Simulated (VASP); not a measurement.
# LiCd (Fd-3m) in VASP: further runs

The runs below take LiCd through single point, with r2SCAN.

Program: VASP 6.6.1. These are calculated values, not measurements. Logs are shortened: lines on timing, memory, paths and dates and some standing lists are left out, and cuts for length are marked.

## 1. Starting point

It takes space group Fd-3m (No. 227, cubic). Conventional cell: a = 6.665 Å, b = 6.665 Å, c = 6.665 Å, α = 90.00°, β = 90.00°, γ = 90.00°. Li (site symmetry -43m) is surrounded by 4 Li at 2.89 Å and 4 Cd at 2.89 Å. Cd (site symmetry -43m) is surrounded by 4 Li at 2.89 Å and 4 Cd at 2.89 Å.

The cell comes from a database or a generator and needn't be the stable form of this composition.

## 2. Single point, r2SCAN

POSCAR

```
LiCd
1.0
    0.0000000000      3.3324200000      3.3324200000
    3.3324200000      0.0000000000      3.3324200000
    3.3324200000      3.3324200000      0.0000000000
Li Cd
2 2
Direct
    0.2500000000      0.2500000000      0.2500000000
    0.0000000000      0.0000000000      0.0000000000
    0.7500000000      0.7500000000      0.7500000000
    0.5000000000      0.5000000000      0.5000000000
```

INCAR.step1

```
SYSTEM = LiCd
ALGO     = Normal         ! electronic algorithm
EDIFF    = 1E-4           ! SCF threshold, eV
ENCUT    = 520            ! plane-wave cutoff, eV
GGA      = PE             ! functional
ISMEAR   = -1             ! smearing method
LASPH    = .True.         ! aspherical terms in the spheres
LCHARG   = .False.        ! write CHGCAR
LREAL    = .False.        ! projectors in reciprocal space
LWAVE    = .True.         ! write WAVECAR
NBANDS   = 23             ! bands
NELM     = 60             ! most SCF steps
PREC     = Accurate       ! precision mode
SIGMA    = 0.1            ! smearing width, eV
```

INCAR.step2

```
SYSTEM = LiCd
ALGO     = Normal         ! electronic algorithm
EDIFF    = 1E-6           ! SCF threshold, eV
ENCUT    = 520            ! plane-wave cutoff, eV
ISIF     = 2              ! what is computed and relaxed
ISMEAR   = -1             ! smearing method
ISTART   = 1            
LASPH    = .True.         ! aspherical terms in the spheres
LCHARG   = .True.         ! write CHGCAR
LELF     = .True.         ! ELF
LMIXTAU  = .True.       
LREAL    = .False.        ! projectors in reciprocal space
LVHAR    = .True.       
LWAVE    = .False.        ! write WAVECAR
METAGGA  = R2SCAN         ! meta-GGA
NBANDS   = 23             ! bands
NELM     = 60             ! most SCF steps
PREC     = Accurate       ! precision mode
SIGMA    = 0.1            ! smearing width, eV
```

KPOINTS

```
k-points
0
Gamma
  6 6 6
  0 0 0
```

Potentials or basis: VASP PAW PBE potentials, release 64 (Li_sv, Cd).

Run with:

```sh
cat potpaw_PBE.64/Li_sv/POTCAR potpaw_PBE.64/Cd/POTCAR > POTCAR
cp INCAR.step1 INCAR
mpirun -np 1 vasp_std > vasp.out
cp INCAR.step2 INCAR
mpirun -np 1 vasp_std > vasp.out
```

OUTCAR:

```text
SYSTEM = LiCd
   EDIFF = 1E-6
   ENCUT = 520
   ISIF = 2
   ISMEAR = -1
   ISTART = 1
   LASPH = .True.
   LREAL = .False.
   METAGGA = R2SCAN
   NELM = 60
   PREC = Accurate

 ion  position               nearest neighbor table
   1  0.250  0.250  0.250-   4 2.89   4 2.89   4 2.89   4 2.89
   2  0.000  0.000  0.000-   3 2.89   3 2.89   3 2.89   3 2.89
   3  0.750  0.750  0.750-   4 2.89   4 2.89   4 2.89   2 2.89   4 2.89   2 2.89   2 2.89   2 2.89

   4  0.500  0.500  0.500-   1 2.89   1 2.89   1 2.89   1 2.89   3 2.89   3 2.89   3 2.89   3 2.89

  LATTYP: Found a face centered cubic cell.
 ALAT       =     6.6648400000

  Lattice vectors:

 A1 = (   0.0000000000,   3.3324200000,   3.3324200000)
 A2 = (   3.3324200000,   0.0000000000,   3.3324200000)
 A3 = (   3.3324200000,   3.3324200000,   0.0000000000)

Analysis of symmetry for initial positions (statically):
=====================================================================
 Subroutine PRICEL returns:
 Original cell was already a primitive cell.

 Routine SETGRP: Setting up the symmetry group for a
 face centered cubic supercell.

 Subroutine GETGRP returns: Found 48 space group operations
 (whereof 24 operations were pure point group operations)
 out of a pool of 48 trial point group operations.

The static configuration has the point symmetry T_d .
 The point group associated with its full space group is O_h .

Analysis of symmetry for dynamics (positions and initial velocities):
=====================================================================
 Subroutine PRICEL returns:
 Original cell was already a primitive cell.

 Routine SETGRP: Setting up the symmetry group for a
 face centered cubic supercell.

 Subroutine GETGRP returns: Found 48 space group operations
 (whereof 24 operations were pure point group operations)
 out of a pool of 48 trial point group operations.

The dynamic configuration has the point symmetry T_d .
 The point group associated with its full space group is O_h .

 Subroutine INISYM returns: Found 48 space group operations
 (whereof 24 operations are pure point group operations),
 and found     1 'primitive' translations

----------------------------------------------------------------------------------------

                                     Primitive cell

  volume of cell :      74.0132

  direct lattice vectors                    reciprocal lattice vectors
     0.000000000  3.332420000  3.332420000    -0.150041111  0.150041111  0.150041111
     3.332420000  0.000000000  3.332420000     0.150041111 -0.150041111  0.150041111
     3.332420000  3.332420000  0.000000000     0.150041111  0.150041111 -0.150041111

  length of vectors
     4.712753560  4.712753560  4.712753560     0.259878828  0.259878828  0.259878828

  position of ions in fractional coordinates (direct lattice)
     0.250000000  0.250000000  0.250000000
     0.000000000  0.000000000  0.000000000
     0.750000000  0.750000000  0.750000000
     0.500000000  0.500000000  0.500000000

  ion indices of the primitive-cell ions
   primitive index   ion index
                 1           1
                 2           2
                 3           3
                 4           4

----------------------------------------------------------------------------------------

 KPOINTS: k-points

Automatic generation of k-mesh.
 Grid dimensions read from file:
 generate k-points for:    6    6    6

 Generating k-lattice:

  Cartesian coordinates                     Fractional coordinates (reciprocal lattice)
    -0.025006852  0.025006852  0.025006852     0.166666667  0.000000000  0.000000000
     0.025006852 -0.025006852  0.025006852     0.000000000  0.166666667  0.000000000
     0.025006852  0.025006852 -0.025006852     0.000000000  0.000000000  0.166666667

  Length of vectors
     0.043313138  0.043313138  0.043313138

  Shift w.r.t. Gamma in fractional coordinates (k-lattice)
     0.000000000  0.000000000  0.000000000

 Subroutine IBZKPT returns following result:
 ===========================================

 Found     16 irreducible k-points:

 Following reciprocal coordinates:
            Coordinates               Weight
  0.000000  0.000000  0.000000      1.000000
  0.166667  0.000000  0.000000      8.000000
  0.333333  0.000000  0.000000      8.000000
  0.500000  0.000000  0.000000      4.000000
  0.166667  0.166667  0.000000      6.000000
  0.333333  0.166667  0.000000     24.000000
[... 8 lines left out ...]
 -0.333333  0.333333  0.166667     24.000000
 -0.333333  0.500000  0.166667     12.000000
   k-points           NKPTS =     16   k-points in BZ     NKDIM =     16   number of bands    NBANDS=     23
   number of dos      NEDOS =    301   number of ions     NIONS =      4
   total plane-waves  NPLWV =  46656
   dimension x,y,z NGX =    36 NGY =   36 NGZ =   36
   dimension x,y,z NGXF=    72 NGYF=   72 NGZF=   72
   ions per type =               2   2
   NGX,Y,Z   is equivalent  to a cutoff of  12.70, 12.70, 12.70 a.u.
   NGXF,Y,Z  is equivalent  to a cutoff of  25.40, 25.40, 25.40 a.u.
 SYSTEM =  LiCd
   PREC   = accura    normal or accurate (medium, high low for compatibility)
   ISTART =      1    job   : 0-new  1-cont  2-samecut
   ICHARG =      0    charge: 1-file 2-atom 10-const
   ISPIN  =      1    spin polarized calculation?
   LNONCOLLINEAR =      F non collinear calculations
   LSORBIT =      F    spin-orbit coupling
   LASPH  =      T    aspherical Exc in radial PAW
   ENCUT  =  520.0 eV  38.22 Ry    6.18 a.u.   8.76  8.76  8.76*2*pi/ulx,y,z
   NELM   =     60;   NELMIN=  2; NELMDL=  0     # of ELM steps
   EDIFF  = 0.1E-05   stopping-criterion for ELM
   LREAL  =      F    real-space projection
   EDIFFG = 0.1E-04   stopping-criterion for IOM
   NSW    =      0    number of steps for IOM
   IBRION =     -1    ionic relax: 0-MD 1-quasi-New 2-CG
   NFREE  =      0    steps in history (QN), initial steepest desc. (CG)
   ISIF   =      2    stress and relaxation
   ISYM   =      2    0-nonsym 1-usesym 2-fastsym
   POTIM  = 0.5000    time-step for ionic-motion
   TEBEG  =    0.0;   TEEND  =   0.0 temperature during run
   PSTRESS=    0.0 pullay stress
   NELECT =      30.0000    total number of electrons
   NUPDOWN=      -1.0000    fix difference up-down
   EMIN   =  10.00;   EMAX   =-10.00  energy-range for DOS
   EFERMI =   0.00;   METHOD = LEGACY
   ISMEAR =    -1;   SIGMA  =   0.10  broadening in eV -4-tet -1-fermi 0-gaus
   EFERMI_NEDOS =   21; number of points for ismear=-14 and -15
   IALGO  =     38    algorithm
   IMIX   =      4    mixing-type and parameters
     AMIX     =   0.40;   BMIX     =  1.00
     AMIX_MAG =   1.60;   BMIX_MAG =  1.00
  volume/ion in A,a.u.               =      18.50       124.87
  Fermi-wavevector in a.u.,A,eV,Ry     =   1.211562  2.289520 19.971742  1.467882
  Thomas-Fermi vector in A             =   2.347073
   LORBIT       =      0    0 simple, 1 ext, 2 COOP (PROOUT), +10 PAW based schemes
   METAGGA = R2SCAN    functional components
   LHFCALC =     F    Hartree Fock is set to
   AEXX    =    0.0000 exact exchange contribution
   IVDW    =     0    specifies the selected vdW correction
   LEPSILON=     F    determine dielectric tensor
   LRPA    =     F    only Hartree local field effects (RPA)
 non-spin polarized calculation
  energy-cutoff  :      520.00
  volume of cell :       74.01
 maximum number of plane-waves:      2012
   NGX = 17   NGY = 17   NGZ = 17

 number of electron      30.0000026 magnetization

 Free energy of the ion-electron system (eV)
  ---------------------------------------------------
  ext. energy  EPLUGINS =         0.00000000
  ---------------------------------------------------
  free energy    TOTEN  =       -46.07505605 eV

  energy without entropy =      -46.02309686  energy(sigma->0) =      -46.04907645

 E-fermi :   2.0582     XC(G=0): -10.3487

 val. band max:        2.0443171698   @ k =   0.5000   0.1667   0.0000
 cond. band min:       2.0599771059   @ k =  -0.1667   0.1667   0.0000
 fundamental gap:      0.0156599361
 Fermi energy:         2.0582311701

 k-point     1 :       0.0000    0.0000    0.0000
  band No.  band energies     occupation
      1     -46.0611      2.00000
      2     -46.0379      2.00000
      3      -7.3550      2.00000
      4      -7.3550      2.00000
      5      -7.3550      2.00000
      6      -7.3291      2.00000
[... 15 lines left out ...]
     22       7.8150      0.00000
     23       7.8156      0.00000

 k-point     2 :       0.1667    0.0000    0.0000
  band No.  band energies     occupation
      1     -46.0599      2.00000
      2     -46.0391      2.00000
      3      -7.4194      2.00000
      4      -7.4194      2.00000
      5      -7.3445      2.00000
      6      -7.2397      2.00000
[... 15 lines left out ...]
     22       7.9085      0.00000
     23       9.3849      0.00000

 k-point     3 :       0.3333    0.0000    0.0000
  band No.  band energies     occupation
      1     -46.0571      2.00000
      2     -46.0419      2.00000
      3      -7.4280      2.00000
      4      -7.4280      2.00000
      5      -7.3323      2.00000
      6      -7.2080      2.00000
[... 15 lines left out ...]
     22       9.4103      0.00000
     23      11.1883      0.00000

 k-point     4 :       0.5000    0.0000    0.0000
  band No.  band energies     occupation
      1     -46.0553      2.00000
      2     -46.0437      2.00000
      3      -7.4078      2.00000
      4      -7.4078      2.00000
      5      -7.3306      2.00000
      6      -7.2308      2.00000
[... 15 lines left out ...]
     22      11.6462      0.00000
     23      12.5454      0.00000

 k-point     5 :       0.1667    0.1667    0.0000
  band No.  band energies     occupation
      1     -46.0595      2.00000
      2     -46.0395      2.00000
      3      -7.4640      2.00000
      4      -7.3689      2.00000
      5      -7.3689      2.00000
      6      -7.2659      2.00000
[... 226 lines left out ...]
 k-point    14 :       0.5000    0.3333    0.1667
  band No.  band energies     occupation
      1     -46.0544      2.00000
      2     -46.0445      2.00000
      3      -7.4965      2.00000
      4      -7.4633      2.00000
      5      -7.2806      2.00000
      6      -7.1346      2.00000
[... 15 lines left out ...]
     22      10.5003      0.00000
     23      12.3494      0.00000

 k-point    15 :      -0.3333    0.3333    0.1667
  band No.  band energies     occupation
      1     -46.0523      2.00000
      2     -46.0465      2.00000
      3      -7.5108      2.00000
      4      -7.4831      2.00000
      5      -7.2394      2.00000
      6      -7.0839      2.00000
[... 15 lines left out ...]
     22      10.8938      0.00000
     23      13.0557      0.00000

 k-point    16 :      -0.3333    0.5000    0.1667
  band No.  band energies     occupation
      1     -46.0494      2.00000
      2     -46.0494      2.00000
      3      -7.4962      2.00000
      4      -7.4962      2.00000
      5      -7.1968      2.00000
      6      -7.1968      2.00000
[... 15 lines left out ...]
     22      12.4036      0.00000
     23      13.5521      0.00000

------------------------ aborting loop because EDIFF is reached ----------------------------------------

  FORCE on cell =-STRESS in cart. coord.  units (eV):
  Direction    XX          YY          ZZ          XY          YZ          ZX
  --------------------------------------------------------------------------------------
  -------------------------------------------------------------------------------------
  Total        0.0852625      0.0852625      0.0852625      0.0000000     -0.0000000      0.0000000
  in kB        1.8456931      1.8456931      1.8456931      0.0000000     -0.0000000      0.0000000
  external PRESSURE =       1.8456931 kB  Pullay stress =       0.0000000 kB

 VOLUME and BASIS-vectors are now :
 -----------------------------------------------------------------------------
  energy-cutoff  :      520.00
  volume of cell :       74.01
      direct lattice vectors                 reciprocal lattice vectors
     0.000000000  3.332420000  3.332420000    -0.150041111  0.150041111  0.150041111
     3.332420000  0.000000000  3.332420000     0.150041111 -0.150041111  0.150041111
     3.332420000  3.332420000  0.000000000     0.150041111  0.150041111 -0.150041111

 POSITION                                       TOTAL-FORCE (eV/Angst)
 -----------------------------------------------------------------------------------
      1.66621      1.66621      1.66621        -0.000000     -0.000000     -0.000000
      0.00000      0.00000      0.00000        -0.000000      0.000000     -0.000000
      4.99863      4.99863      4.99863        -0.000000     -0.000000     -0.000000
      3.33242      3.33242      3.33242         0.000000      0.000000      0.000000
 -----------------------------------------------------------------------------------
    total drift:                                0.000000      0.000000      0.000000

  FREE ENERGIE OF THE ION-ELECTRON SYSTEM (eV)
  ---------------------------------------------------
  free  energy   TOTEN  =       -46.0750560471 eV

  energy  without entropy=      -46.0230968567  energy(sigma->0) =      -46.04907645
```

It took 1.8 min on 1 thread of AMD EPYC 9R45 (Zen 5), shared host; peak memory 0.19 GiB.

Results:

```yaml
Free_energy: -46.0751 eV
Band_gap_on_the_k_mesh: none (metal or under the smearing width)
```

Levels at points of the mesh, in eV from the Fermi level:
```
           k point  band 13  band 14  band 15  band 16  band 17  band 18
(0.00, 0.00, 0.00)    -7.49     3.52     3.52     3.52     3.55     3.55
(0.50, 0.00, 0.00)    -5.37    -3.72     1.72     1.72     3.19     3.19
(0.50, 0.50, 0.00)    -3.96    -3.96    -0.96    -0.96     2.70     2.70
```

Caveat: the cutoff is under 1.25 times the usual one of these potentials, so pressure, stress and relaxed cells hold a basis-set (Pulay) error; the PAW data sets were made with another functional, which shifts forces and pressure a little.

(Continued in part 2 of 2.)
